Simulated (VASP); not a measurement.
# SrMg (R-3m) in VASP: notebook

The runs below take SrMg through single point, with PBEsol.

Everything below comes from runs of VASP 6.6.1. Logs are shortened: lines on timing, memory, paths and dates and some standing lists are left out, and cuts for length are marked.

### Step 1. The cell of the first run

The structure is trigonal, space group R-3m (No. 166). The conventional cell has a = 3.943 Å, b = 3.943 Å, c = 15.996 Å, α = 90.00°, β = 90.00°, γ = 120.00°. Within 4.6 Å of Sr (site symmetry -3m) lie 6 Mg at 3.51 Å and 6 Sr at 3.94 Å. Mg (site symmetry -3m) has 6 Sr at 3.51 Å and 6 Mg at 3.94 Å within 4.6 Å.

### Step 2. Single point, PBEsol

INCAR reads:

```
  PREC = Accurate
  ENCUT = 520
  EDIFF = 1E-6
  ISMEAR = -1
  SIGMA = 0.1
  LREAL = F
  LASPH = T
  NELM = 100
  ALGO = Normal
  ISIF = 2
  LWAVE = F
  LCHARG = T
  GGA = PS
  LELF = T
  LVHAR = T
  NBANDS = 13
```

KPOINTS reads:

```
Automatic mesh
0
Gamma
  8 8 8
```

POSCAR reads:

```
SrMg
1.0
    1.9713458804      1.1381575061      5.3318378873
   -1.9713458804      1.1381575061      5.3318378873
    0.0000000000     -2.2763150123      5.3318378873
Sr Mg
1 1
Direct
    0.5000000000      0.5000000000      0.5000000000
    0.0000000000      0.0000000000      0.0000000000
```

Potentials or basis: VASP PAW PBE potentials, release 64 (Sr_sv, Mg).

The run is started by

```
$ cat potpaw_PBE.64/Sr_sv/POTCAR potpaw_PBE.64/Mg/POTCAR > POTCAR
$ mpirun -np 1 vasp_std > vasp.out
```

OUTCAR:

```text
PREC = Accurate
   ENCUT = 520
   EDIFF = 1E-6
   ISMEAR = -1
   LREAL = F
   LASPH = T
   NELM = 100
   ISIF = 2
   GGA = PS

 ion  position               nearest neighbor table
   1  0.500  0.500  0.500-   2 3.51   2 3.51   2 3.51   2 3.51   2 3.51   2 3.51
   2  0.000  0.000  0.000-   1 3.51   1 3.51   1 3.51   1 3.51   1 3.51   1 3.51

  LATTYP: Found a trigonal (rhomboedric) cell.
 ALAT       =     5.7974220431
 COS(alpha) =     0.7687477069

  Lattice vectors:

 A1 = (   1.9713458804,   1.1381575061,   5.3318378873)
 A2 = (  -1.9713458804,   1.1381575061,   5.3318378873)
 A3 = (   0.0000000000,  -2.2763150123,   5.3318378873)

Analysis of symmetry for initial positions (statically):
=====================================================================
 Subroutine PRICEL returns:
 Original cell was already a primitive cell.

 Routine SETGRP: Setting up the symmetry group for a
 trigonal (rhombohedral) supercell.

 Subroutine GETGRP returns: Found 12 space group operations
 (whereof 12 operations were pure point group operations)
 out of a pool of 12 trial point group operations.

The static configuration has the point symmetry D_3d.

Analysis of symmetry for dynamics (positions and initial velocities):
=====================================================================
 Subroutine PRICEL returns:
 Original cell was already a primitive cell.

 Routine SETGRP: Setting up the symmetry group for a
 trigonal (rhombohedral) supercell.

 Subroutine GETGRP returns: Found 12 space group operations
 (whereof 12 operations were pure point group operations)
 out of a pool of 12 trial point group operations.

The dynamic configuration has the point symmetry D_3d.

 Subroutine INISYM returns: Found 12 space group operations
 (whereof 12 operations are pure point group operations),
 and found     1 'primitive' translations

----------------------------------------------------------------------------------------

                                     Primitive cell

  volume of cell :      71.7783

  direct lattice vectors                    reciprocal lattice vectors
     1.971345880  1.138157506  5.331837887     0.253633827  0.146435503  0.062517530
    -1.971345880  1.138157506  5.331837887    -0.253633827  0.146435503  0.062517530
     0.000000000 -2.276315012  5.331837887     0.000000000 -0.292871006  0.062517530

  length of vectors
     5.797422043  5.797422043  5.797422297     0.299469391  0.299469391  0.299469310

  position of ions in fractional coordinates (direct lattice)
     0.500000000  0.500000000  0.500000000
     0.000000000  0.000000000  0.000000000

  ion indices of the primitive-cell ions
   primitive index   ion index
                 1           1
                 2           2

----------------------------------------------------------------------------------------

 KPOINTS: Automatic mesh

Automatic generation of k-mesh.
 Grid dimensions read from file:
 generate k-points for:    8    8    8

 Generating k-lattice:

  Cartesian coordinates                     Fractional coordinates (reciprocal lattice)
     0.031704228  0.018304438  0.007814691     0.125000000  0.000000000  0.000000000
    -0.031704228  0.018304438  0.007814691     0.000000000  0.125000000  0.000000000
     0.000000000 -0.036608876  0.007814691    -0.000000000 -0.000000000  0.125000000

  Length of vectors
     0.037433674  0.037433674  0.037433664

  Shift w.r.t. Gamma in fractional coordinates (k-lattice)
     0.000000000  0.000000000  0.000000000

 Subroutine IBZKPT returns following result:
 ===========================================

 Found     65 irreducible k-points:

 Following reciprocal coordinates:
            Coordinates               Weight
  0.000000  0.000000  0.000000      1.000000
  0.125000  0.000000  0.000000      6.000000
  0.250000  0.000000  0.000000      6.000000
  0.375000 -0.000000  0.000000      6.000000
  0.500000  0.000000  0.000000      3.000000
  0.125000  0.125000  0.000000      6.000000
[... 16 lines left out ...]
  0.250000  0.125000  0.125000      6.000000
  0.375000  0.125000  0.125000      6.000000
 [... further k-points ...]
   k-points           NKPTS =     65   k-points in BZ     NKDIM =     65   number of bands    NBANDS=     13
   number of dos      NEDOS =    301   number of ions     NIONS =      2
   total plane-waves  NPLWV = 110592
   dimension x,y,z NGX =    48 NGY =   48 NGZ =   48
   dimension x,y,z NGXF=    96 NGYF=   96 NGZF=   96
   ions per type =               1   1
   NGX,Y,Z   is equivalent  to a cutoff of  13.76, 13.76, 13.76 a.u.
   NGXF,Y,Z  is equivalent  to a cutoff of  27.53, 27.53, 27.53 a.u.
 SYSTEM =  unknown system
   PREC   = accura    normal or accurate (medium, high low for compatibility)
   ISTART =      0    job   : 0-new  1-cont  2-samecut
   ICHARG =      2    charge: 1-file 2-atom 10-const
   ISPIN  =      1    spin polarized calculation?
   LNONCOLLINEAR =      F non collinear calculations
   LSORBIT =      F    spin-orbit coupling
   LASPH  =      T    aspherical Exc in radial PAW
   ENCUT  =  520.0 eV  38.22 Ry    6.18 a.u.  10.78 10.78 10.78*2*pi/ulx,y,z
   NELM   =    100;   NELMIN=  2; NELMDL= -5     # of ELM steps
   EDIFF  = 0.1E-05   stopping-criterion for ELM
   LREAL  =      F    real-space projection
   EDIFFG = 0.1E-04   stopping-criterion for IOM
   NSW    =      0    number of steps for IOM
   IBRION =     -1    ionic relax: 0-MD 1-quasi-New 2-CG
   NFREE  =      0    steps in history (QN), initial steepest desc. (CG)
   ISIF   =      2    stress and relaxation
   ISYM   =      2    0-nonsym 1-usesym 2-fastsym
   POTIM  = 0.5000    time-step for ionic-motion
   TEBEG  =    0.0;   TEEND  =   0.0 temperature during run
   PSTRESS=    0.0 pullay stress
   NELECT =      12.0000    total number of electrons
   NUPDOWN=      -1.0000    fix difference up-down
   EMIN   =  10.00;   EMAX   =-10.00  energy-range for DOS
   EFERMI =   0.00;   METHOD = LEGACY
   ISMEAR =    -1;   SIGMA  =   0.10  broadening in eV -4-tet -1-fermi 0-gaus
   EFERMI_NEDOS =   21; number of points for ismear=-14 and -15
   IALGO  =     38    algorithm
   IMIX   =      4    mixing-type and parameters
     AMIX     =   0.40;   BMIX     =  1.00
     AMIX_MAG =   1.60;   BMIX_MAG =  1.00
  volume/ion in A,a.u.               =      35.89       242.19
  Fermi-wavevector in a.u.,A,eV,Ry     =   0.901857  1.704262 11.066233  0.813345
  Thomas-Fermi vector in A             =   2.024989
   LORBIT       =      0    0 simple, 1 ext, 2 COOP (PROOUT), +10 PAW based schemes
   GGA     = PS    functional components
   LHFCALC =     F    Hartree Fock is set to
   AEXX    =    0.0000 exact exchange contribution
   IVDW    =     0    specifies the selected vdW correction
   LEPSILON=     F    determine dielectric tensor
   LRPA    =     F    only Hartree local field effects (RPA)
 non-spin polarized calculation
  energy-cutoff  :      520.00
  volume of cell :       71.78
 maximum number of plane-waves:      1959
 NGX is ok and might be reduce to    48
   NGX = 21   NGY = 21   NGZ = 21

 number of electron      12.0000000 magnetization

 Free energy of the ion-electron system (eV)
  ---------------------------------------------------
  ext. energy  EPLUGINS =         0.00000000
  ---------------------------------------------------
  free energy    TOTEN  =        -3.31954780 eV

  energy without entropy =       -3.24713414  energy(sigma->0) =       -3.28334097

 E-fermi :   1.8705     XC(G=0):  -8.0681

 val. band max:        1.8589686348   @ k =   0.2500   0.0000   0.0000
 cond. band min:       1.8829077007   @ k =   0.3750  -0.0000   0.0000
 fundamental gap:      0.0239390659
 Fermi energy:         1.8704523691

 k-point     1 :       0.0000    0.0000    0.0000
  band No.  band energies     occupation
      1     -33.9425      2.00000
      2     -16.0148      2.00000
      3     -15.8283      2.00000
      4     -15.8283      2.00000
      5      -2.9606      2.00000
      6       1.5863      1.88971
      7       2.6439      0.00087
      8       4.7675      0.00000
      9       4.7675      0.00000
     10       6.1564      0.00000
     11       6.1564      0.00000
     12       8.8706      0.00000
     13       8.9597      0.00000

 k-point     2 :       0.1250    0.0000    0.0000
  band No.  band energies     occupation
      1     -33.9383      2.00000
      2     -16.0070      2.00000
      3     -15.8817      2.00000
      4     -15.8402      2.00000
      5      -2.7146      2.00000
      6       1.7467      1.55026
      7       2.6456      0.00086
      8       4.2788      0.00000
      9       5.0426      0.00000
     10       5.8038      0.00000
     11       5.9020      0.00000
     12       8.0754      0.00000
     13       8.9264      0.00000

 k-point     3 :       0.2500    0.0000    0.0000
  band No.  band energies     occupation
      1     -33.9282      2.00000
      2     -16.0076      2.00000
      3     -15.9879      2.00000
      4     -15.8690      2.00000
      5      -2.0130      2.00000
      6       1.8590      1.05736
      7       2.9995      0.00002
      8       3.2411      0.00000
      9       5.0525      0.00000
     10       5.1972      0.00000
     11       5.8385      0.00000
     12       7.7997      0.00000
     13       8.4464      0.00000
[... 305 lines left out ...]
 k-point    23 :       0.2500    0.1250    0.1250
  band No.  band energies     occupation
      1     -33.9383      2.00000
      2     -16.0101      2.00000
      3     -15.8817      2.00000
      4     -15.8403      2.00000
      5      -2.5515      2.00000
      6       1.0202      1.99959
      7       3.2639      0.00000
      8       4.2304      0.00000
      9       5.0198      0.00000
     10       5.7624      0.00000
     11       6.0554      0.00000
     12       8.0368      0.00000
     13       8.7710      0.00000

 k-point    24 :       0.3750    0.1250    0.1250
  band No.  band energies     occupation
      1     -33.9282      2.00000
      2     -16.0078      2.00000
      3     -15.9907      2.00000
      4     -15.8690      2.00000
      5      -1.8109      2.00000
      6       1.1880      1.99783
      7       3.0721      0.00001
      8       3.6723      0.00000
      9       5.1264      0.00000
     10       5.2164      0.00000
     11       5.8845      0.00000
     12       7.3717      0.00000
     13       8.0769      0.00000

 [... further k-points ...]

------------------------ aborting loop because EDIFF is reached ----------------------------------------

  FORCE on cell =-STRESS in cart. coord.  units (eV):
  Direction    XX          YY          ZZ          XY          YZ          ZX
  --------------------------------------------------------------------------------------
  -------------------------------------------------------------------------------------
  Total        0.2755231      0.2755233      1.1922039      0.0000000     -0.0000000      0.0000000
  in kB        6.1500015      6.1500062     26.6114013      0.0000000     -0.0000000      0.0000000
  external PRESSURE =      12.9704697 kB  Pullay stress =       0.0000000 kB

 VOLUME and BASIS-vectors are now :
 -----------------------------------------------------------------------------
  energy-cutoff  :      520.00
  volume of cell :       71.78
      direct lattice vectors                 reciprocal lattice vectors
     1.971345880  1.138157506  5.331837887     0.253633827  0.146435503  0.062517530
    -1.971345880  1.138157506  5.331837887    -0.253633827  0.146435503  0.062517530
     0.000000000 -2.276315012  5.331837887     0.000000000 -0.292871006  0.062517530

 POSITION                                       TOTAL-FORCE (eV/Angst)
 -----------------------------------------------------------------------------------
      0.00000     -0.00000      7.99776         0.000000      0.000000     -0.000000
      0.00000      0.00000      0.00000        -0.000000     -0.000000      0.000000
 -----------------------------------------------------------------------------------
    total drift:                                0.000000      0.000000     -0.000000

  FREE ENERGIE OF THE ION-ELECTRON SYSTEM (eV)
  ---------------------------------------------------
  free  energy   TOTEN  =        -3.3195478031 eV

  energy  without entropy=       -3.2471341413  energy(sigma->0) =       -3.28334097
```

It took 2.1 min on 1 thread of Intel Xeon Platinum 8259CL at 2.50GHz (Skylake/Cascade Lake), shared host; peak memory 0.34 GiB.

What came out:

| Property | Result |
| --- | --- |
| Free energy | -3.3195 eV |
| Pressure | 1.3 GPa |
| Band gap on the k mesh | zero (bands 6 and 7 overlap by 0.68 eV) |

Stress tensor (GPa, compression positive):
```
0.62 0.00 0.00
0.00 0.62 0.00
0.00 0.00 2.66
```

Levels at points of the mesh, in eV from the Fermi level:
```csv
k point,band 2,band 3,band 4,band 5,band 6,band 7,band 8,band 9,band 10,band 11
"(0.00, 0.00, 0.00)",-17.89,-17.70,-17.70,-4.83,-0.28,0.77,2.90,2.90,4.29,4.29
"(0.50, 0.00, 0.00)",-18.05,-17.83,-17.78,-1.57,-1.36,-0.23,1.74,2.73,3.13,5.32
"(0.50, 0.50, 0.00)",-18.05,-17.83,-17.78,-2.04,-0.51,0.02,1.21,2.25,3.76,4.57
"(0.50, 0.50, 0.50)",-17.90,-17.70,-17.70,-3.60,-2.88,2.31,2.78,2.78,4.56,4.56
```

Caveat: the PAW data sets were made with another functional, which shifts forces and pressure a little.

[end of part 1 of 2]

The gap in the log of VASP goes by the Fermi energy; the results here count the filled bands.